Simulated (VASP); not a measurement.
# LuSb (Fm-3m) in VASP: single point with LDA

Aim: the single point of LuSb with LDA.

Everything below comes from runs of VASP 6.6.1. Logs are shortened: lines on timing, memory, paths and dates and some standing lists are left out, and cuts for length are marked.

### Step 1. The cell of the first run

Symmetry: Fm-3m, No. 225, cubic system. Conventional cell: a = 5.929 Å, b = 5.929 Å, c = 5.929 Å, α = 90.00°, β = 90.00°, γ = 90.00°. Lu (site symmetry m-3m) has 6 Sb at 2.96 Å within 3.9 Å. Within 3.9 Å of Sb (site symmetry m-3m) lie 6 Lu at 2.96 Å.

### Step 2. Single point, LDA

Input file INCAR:

```
PREC = Accurate
ENCUT = 520
EDIFF = 1E-6
ISMEAR = 0
SIGMA = 0.05
LREAL = False
LASPH = True
NELM = 100
ALGO = Normal
ISIF = 2
LWAVE = False
LCHARG = False
GGA = CA
NBANDS = 22
```

Input file KPOINTS:

```
regular mesh
0
Gamma
  12 12 12
```

Input file POSCAR:

```
LuSb
1.0
    4.1921909375      0.0000000000      0.0000000000
    2.0960954687      3.6305438494      0.0000000000
    2.0960954687      1.2101812831      3.4229095670
Lu Sb
1 1
Direct
    0.0000000000      0.0000000000      0.0000000000
    0.5000000000      0.5000000000      0.5000000000
```

Potentials or basis: VASP PAW PBE potentials, release 64 (Lu, Sb).

Run with:

```sh
$ cat potpaw_PBE.64/Lu/POTCAR potpaw_PBE.64/Sb/POTCAR > POTCAR
$ mpirun -np 1 vasp_std > vasp.out
```

OUTCAR:

```text
PREC = Accurate
   ENCUT = 520
   EDIFF = 1E-6
   ISMEAR = 0
   LREAL = False
   LASPH = True
   NELM = 100
   ISIF = 2
   GGA = CA

 ion  position               nearest neighbor table
   1  0.000  0.000  0.000-   2 2.96   2 2.96   2 2.96   2 2.96   2 2.96   2 2.96
   2  0.500  0.500  0.500-   1 2.96   1 2.96   1 2.96   1 2.96   1 2.96   1 2.96

  LATTYP: Found a face centered cubic cell.
 ALAT       =     5.9286532798

  Lattice vectors:

 A1 = (   4.1921909375,   0.0000000000,   0.0000000000)
 A2 = (   2.0960954687,   3.6305438494,   0.0000000000)
 A3 = (   2.0960954687,   1.2101812831,   3.4229095670)

Analysis of symmetry for initial positions (statically):
=====================================================================
 Subroutine PRICEL returns:
 Original cell was already a primitive cell.

 Routine SETGRP: Setting up the symmetry group for a
 face centered cubic supercell.

 Subroutine GETGRP returns: Found 48 space group operations
 (whereof 48 operations were pure point group operations)
 out of a pool of 48 trial point group operations.

The static configuration has the point symmetry O_h .

Analysis of symmetry for dynamics (positions and initial velocities):
=====================================================================
 Subroutine PRICEL returns:
 Original cell was already a primitive cell.

 Routine SETGRP: Setting up the symmetry group for a
 face centered cubic supercell.

 Subroutine GETGRP returns: Found 48 space group operations
 (whereof 48 operations were pure point group operations)
 out of a pool of 48 trial point group operations.

The dynamic configuration has the point symmetry O_h .

 Subroutine INISYM returns: Found 48 space group operations
 (whereof 48 operations are pure point group operations),
 and found     1 'primitive' translations

----------------------------------------------------------------------------------------

                                     Primitive cell

  volume of cell :      52.0965

  direct lattice vectors                    reciprocal lattice vectors
     4.192190938  0.000000000  0.000000000     0.238538753 -0.137720413 -0.097383038
     2.096095469  3.630543849  0.000000000     0.000000000  0.275440827 -0.097383038
     2.096095469  1.210181283  3.422909567     0.000000000  0.000000000  0.292149115

  length of vectors
     4.192190938  4.192190937  4.192190937     0.292149115  0.292149115  0.292149115

  position of ions in fractional coordinates (direct lattice)
     0.000000000  0.000000000  0.000000000
     0.500000000  0.500000000  0.500000000

  ion indices of the primitive-cell ions
   primitive index   ion index
                 1           1
                 2           2

----------------------------------------------------------------------------------------

 KPOINTS: regular mesh

Automatic generation of k-mesh.
 Grid dimensions read from file:
 generate k-points for:   12   12   12

 Generating k-lattice:

  Cartesian coordinates                     Fractional coordinates (reciprocal lattice)
     0.019878229 -0.011476701 -0.008115253     0.083333333 -0.000000000  0.000000000
     0.000000000  0.022953402 -0.008115253     0.000000000  0.083333333 -0.000000000
     0.000000000  0.000000000  0.024345760     0.000000000  0.000000000  0.083333333

  Length of vectors
     0.024345760  0.024345760  0.024345760

  Shift w.r.t. Gamma in fractional coordinates (k-lattice)
     0.000000000  0.000000000  0.000000000

 Subroutine IBZKPT returns following result:
 ===========================================

 Found     72 irreducible k-points:

 Following reciprocal coordinates:
            Coordinates               Weight
  0.000000  0.000000  0.000000      1.000000
  0.083333  0.000000  0.000000      8.000000
  0.166667  0.000000  0.000000      8.000000
  0.250000 -0.000000  0.000000      8.000000
  0.333333  0.000000  0.000000      8.000000
  0.416667  0.000000 -0.000000      8.000000
[... 16 lines left out ...]
  0.500000  0.166667  0.000000     24.000000
 -0.416667  0.166667  0.000000     24.000000
 [... further k-points ...]
   k-points           NKPTS =     72   k-points in BZ     NKDIM =     72   number of bands    NBANDS=     22
   number of dos      NEDOS =    301   number of ions     NIONS =      2
   total plane-waves  NPLWV =  32768
   dimension x,y,z NGX =    32 NGY =   32 NGZ =   32
   dimension x,y,z NGXF=    64 NGYF=   64 NGZF=   64
   ions per type =               1   1
   NGX,Y,Z   is equivalent  to a cutoff of  12.69, 12.69, 12.69 a.u.
   NGXF,Y,Z  is equivalent  to a cutoff of  25.38, 25.38, 25.38 a.u.
 SYSTEM =  unknown system
   PREC   = accura    normal or accurate (medium, high low for compatibility)
   ISTART =      0    job   : 0-new  1-cont  2-samecut
   ICHARG =      2    charge: 1-file 2-atom 10-const
   ISPIN  =      1    spin polarized calculation?
   LNONCOLLINEAR =      F non collinear calculations
   LSORBIT =      F    spin-orbit coupling
   LASPH  =      T    aspherical Exc in radial PAW
   ENCUT  =  520.0 eV  38.22 Ry    6.18 a.u.   7.79  7.79  7.79*2*pi/ulx,y,z
   NELM   =    100;   NELMIN=  2; NELMDL= -5     # of ELM steps
   EDIFF  = 0.1E-05   stopping-criterion for ELM
   LREAL  =      F    real-space projection
   EDIFFG = 0.1E-04   stopping-criterion for IOM
   NSW    =      0    number of steps for IOM
   IBRION =     -1    ionic relax: 0-MD 1-quasi-New 2-CG
   NFREE  =      0    steps in history (QN), initial steepest desc. (CG)
   ISIF   =      2    stress and relaxation
   ISYM   =      2    0-nonsym 1-usesym 2-fastsym
   POTIM  = 0.5000    time-step for ionic-motion
   TEBEG  =    0.0;   TEEND  =   0.0 temperature during run
   PSTRESS=    0.0 pullay stress
   NELECT =      30.0000    total number of electrons
   NUPDOWN=      -1.0000    fix difference up-down
   EMIN   =  10.00;   EMAX   =-10.00  energy-range for DOS
   EFERMI =   0.00;   METHOD = LEGACY
   ISMEAR =     0;   SIGMA  =   0.05  broadening in eV -4-tet -1-fermi 0-gaus
   EFERMI_NEDOS =   21; number of points for ismear=-14 and -15
   IALGO  =     38    algorithm
   IMIX   =      4    mixing-type and parameters
     AMIX     =   0.40;   BMIX     =  1.00
     AMIX_MAG =   1.60;   BMIX_MAG =  1.00
  volume/ion in A,a.u.               =      26.05       175.78
  Fermi-wavevector in a.u.,A,eV,Ry     =   1.362007  2.573819 25.239648  1.855062
  Thomas-Fermi vector in A             =   2.488534
   LORBIT       =      0    0 simple, 1 ext, 2 COOP (PROOUT), +10 PAW based schemes
   GGA     = CA    functional components
   LHFCALC =     F    Hartree Fock is set to
   AEXX    =    0.0000 exact exchange contribution
   IVDW    =     0    specifies the selected vdW correction
   LEPSILON=     F    determine dielectric tensor
   LRPA    =     F    only Hartree local field effects (RPA)
 non-spin polarized calculation
 Gauss-broadening in eV      SIGMA  =   0.05
  energy-cutoff  :      520.00
  volume of cell :       52.10
 maximum number of plane-waves:      1424
   NGX = 15   NGY = 15   NGZ = 15

 number of electron      29.9999993 magnetization

 Free energy of the ion-electron system (eV)
  ---------------------------------------------------
  ext. energy  EPLUGINS =         0.00000000
  ---------------------------------------------------
  free energy    TOTEN  =       -12.10052067 eV

  energy without entropy =      -12.10034836  energy(sigma->0) =      -12.10043452

 E-fermi :   5.1332     XC(G=0): -10.8975

 val. band max:        5.0719504167   @ k =   0.5000   0.4167   0.0000
 cond. band min:       5.1756061951   @ k =   0.0833   0.0000   0.0000
 fundamental gap:      0.1036557783
 Fermi energy:         5.1332441568

 k-point     1 :       0.0000    0.0000    0.0000
  band No.  band energies     occupation
      1     -50.8605      2.00000
      2     -21.7219      2.00000
      3     -21.7219      2.00000
      4     -21.7219      2.00000
      5      -5.5081      2.00000
      6       0.0146      2.00000
[... 14 lines left out ...]
     21       9.5075      0.00000
     22      12.0748      0.00000

 k-point     2 :       0.0833    0.0000    0.0000
  band No.  band energies     occupation
      1     -50.8604      2.00000
      2     -21.7280      2.00000
      3     -21.7221      2.00000
      4     -21.7221      2.00000
      5      -5.4172      2.00000
      6       0.0133      2.00000
[... 14 lines left out ...]
     21      10.1021      0.00000
     22      12.3450      0.00000

 k-point     3 :       0.1667    0.0000    0.0000
  band No.  band energies     occupation
      1     -50.8600      2.00000
      2     -21.7444      2.00000
      3     -21.7227      2.00000
      4     -21.7227      2.00000
      5      -5.1521      2.00000
      6       0.0098      2.00000
[... 14 lines left out ...]
     21      11.3039      0.00000
     22      12.9623      0.00000

 k-point     4 :       0.2500   -0.0000    0.0000
  band No.  band energies     occupation
      1     -50.8595      2.00000
      2     -21.7667      2.00000
      3     -21.7235      2.00000
      4     -21.7235      2.00000
      5      -4.7384      2.00000
      6       0.0055      2.00000
[... 14 lines left out ...]
     21      11.7454      0.00000
     22      13.4658      0.00000

 k-point     5 :       0.3333    0.0000    0.0000
  band No.  band energies     occupation
      1     -50.8591      2.00000
      2     -21.7888      2.00000
      3     -21.7243      2.00000
      4     -21.7243      2.00000
      5      -4.2309      2.00000
      6       0.0028      2.00000
[... 417 lines left out ...]
 k-point    22 :       0.4167    0.1667   -0.0000
  band No.  band energies     occupation
      1     -50.8586      2.00000
      2     -21.7901      2.00000
      3     -21.7349      2.00000
      4     -21.7338      2.00000
      5      -3.9712      2.00000
      6       0.0189      2.00000
[... 14 lines left out ...]
     21      11.5273      0.00000
     22      13.2973      0.00000

 k-point    23 :       0.5000    0.1667    0.0000
  band No.  band energies     occupation
      1     -50.8584      2.00000
      2     -21.8002      2.00000
      3     -21.7388      2.00000
      4     -21.7319      2.00000
      5      -3.6327      2.00000
      6       0.0255      2.00000
[... 14 lines left out ...]
     21      11.3980      0.00000
     22      13.6947      0.00000

 k-point    24 :      -0.4167    0.1667    0.0000
  band No.  band energies     occupation
      1     -50.8583      2.00000
      2     -21.8012      2.00000
      3     -21.7424      2.00000
      4     -21.7288      2.00000
      5      -3.5576      2.00000
      6       0.0273      2.00000
[... 14 lines left out ...]
     21      11.3302      0.00000
     22      14.0569      0.00000

 [... further k-points ...]
[... 5 lines left out ...]
  --------------------------------------------------------------------------------------
  -------------------------------------------------------------------------------------
  Total        0.1788220      0.1788220      0.1788220     -0.0000000     -0.0000000     -0.0000000
  in kB        5.4995026      5.4995026      5.4995026     -0.0000000     -0.0000000     -0.0000000
  external PRESSURE =       5.4995026 kB  Pullay stress =       0.0000000 kB

 VOLUME and BASIS-vectors are now :
 -----------------------------------------------------------------------------
  energy-cutoff  :      520.00
  volume of cell :       52.10
      direct lattice vectors                 reciprocal lattice vectors
     4.192190938  0.000000000  0.000000000     0.238538753 -0.137720413 -0.097383038
     2.096095469  3.630543849  0.000000000     0.000000000  0.275440827 -0.097383038
     2.096095469  1.210181283  3.422909567     0.000000000  0.000000000  0.292149115

 POSITION                                       TOTAL-FORCE (eV/Angst)
 -----------------------------------------------------------------------------------
      0.00000      0.00000      0.00000         0.000000     -0.000000      0.000000
      4.19219      2.42036      1.71145        -0.000000      0.000000      0.000000
 -----------------------------------------------------------------------------------
    total drift:                               -0.000000      0.000000      0.000000

  FREE ENERGIE OF THE ION-ELECTRON SYSTEM (eV)
  ---------------------------------------------------
  free  energy   TOTEN  =       -12.1005206729 eV

  energy  without entropy=      -12.1003483646  energy(sigma->0) =      -12.10043452
```

It took 33 s on 1 thread of Intel Xeon Platinum 8559C (Emerald Rapids), shared host; peak memory 0.21 GiB.

Results:

| Property | Result |
| --- | --- |
| Free energy | -12.1005 eV |
| Pressure | 0.5 GPa |
| Band gap on the k mesh | zero (band 15 reaches 6.26 eV, above the bottom of band 16 at 4.52 eV) |

Levels at points of the mesh, in eV from the Fermi level:
```tsv
k point	band 11	band 12	band 13	band 14	band 15	band 16	band 17	band 18	band 19	band 20
(0.00, 0.00, 0.00)	-5.06	-5.06	1.12	1.12	1.12	1.19	1.19	1.19	2.05	2.05
(0.50, 0.00, 0.00)	-5.06	-5.05	-5.04	-1.90	-1.90	3.31	3.38	3.38	3.71	6.42
(0.50, 0.50, 0.00)	-5.08	-5.07	-3.32	-0.73	-0.73	-0.62	2.02	3.07	4.22	4.22
```

Caveat: the PAW data sets were made with another functional, which shifts forces and pressure a little; spin-orbit coupling is left out, which moves the levels of the heavy elements.
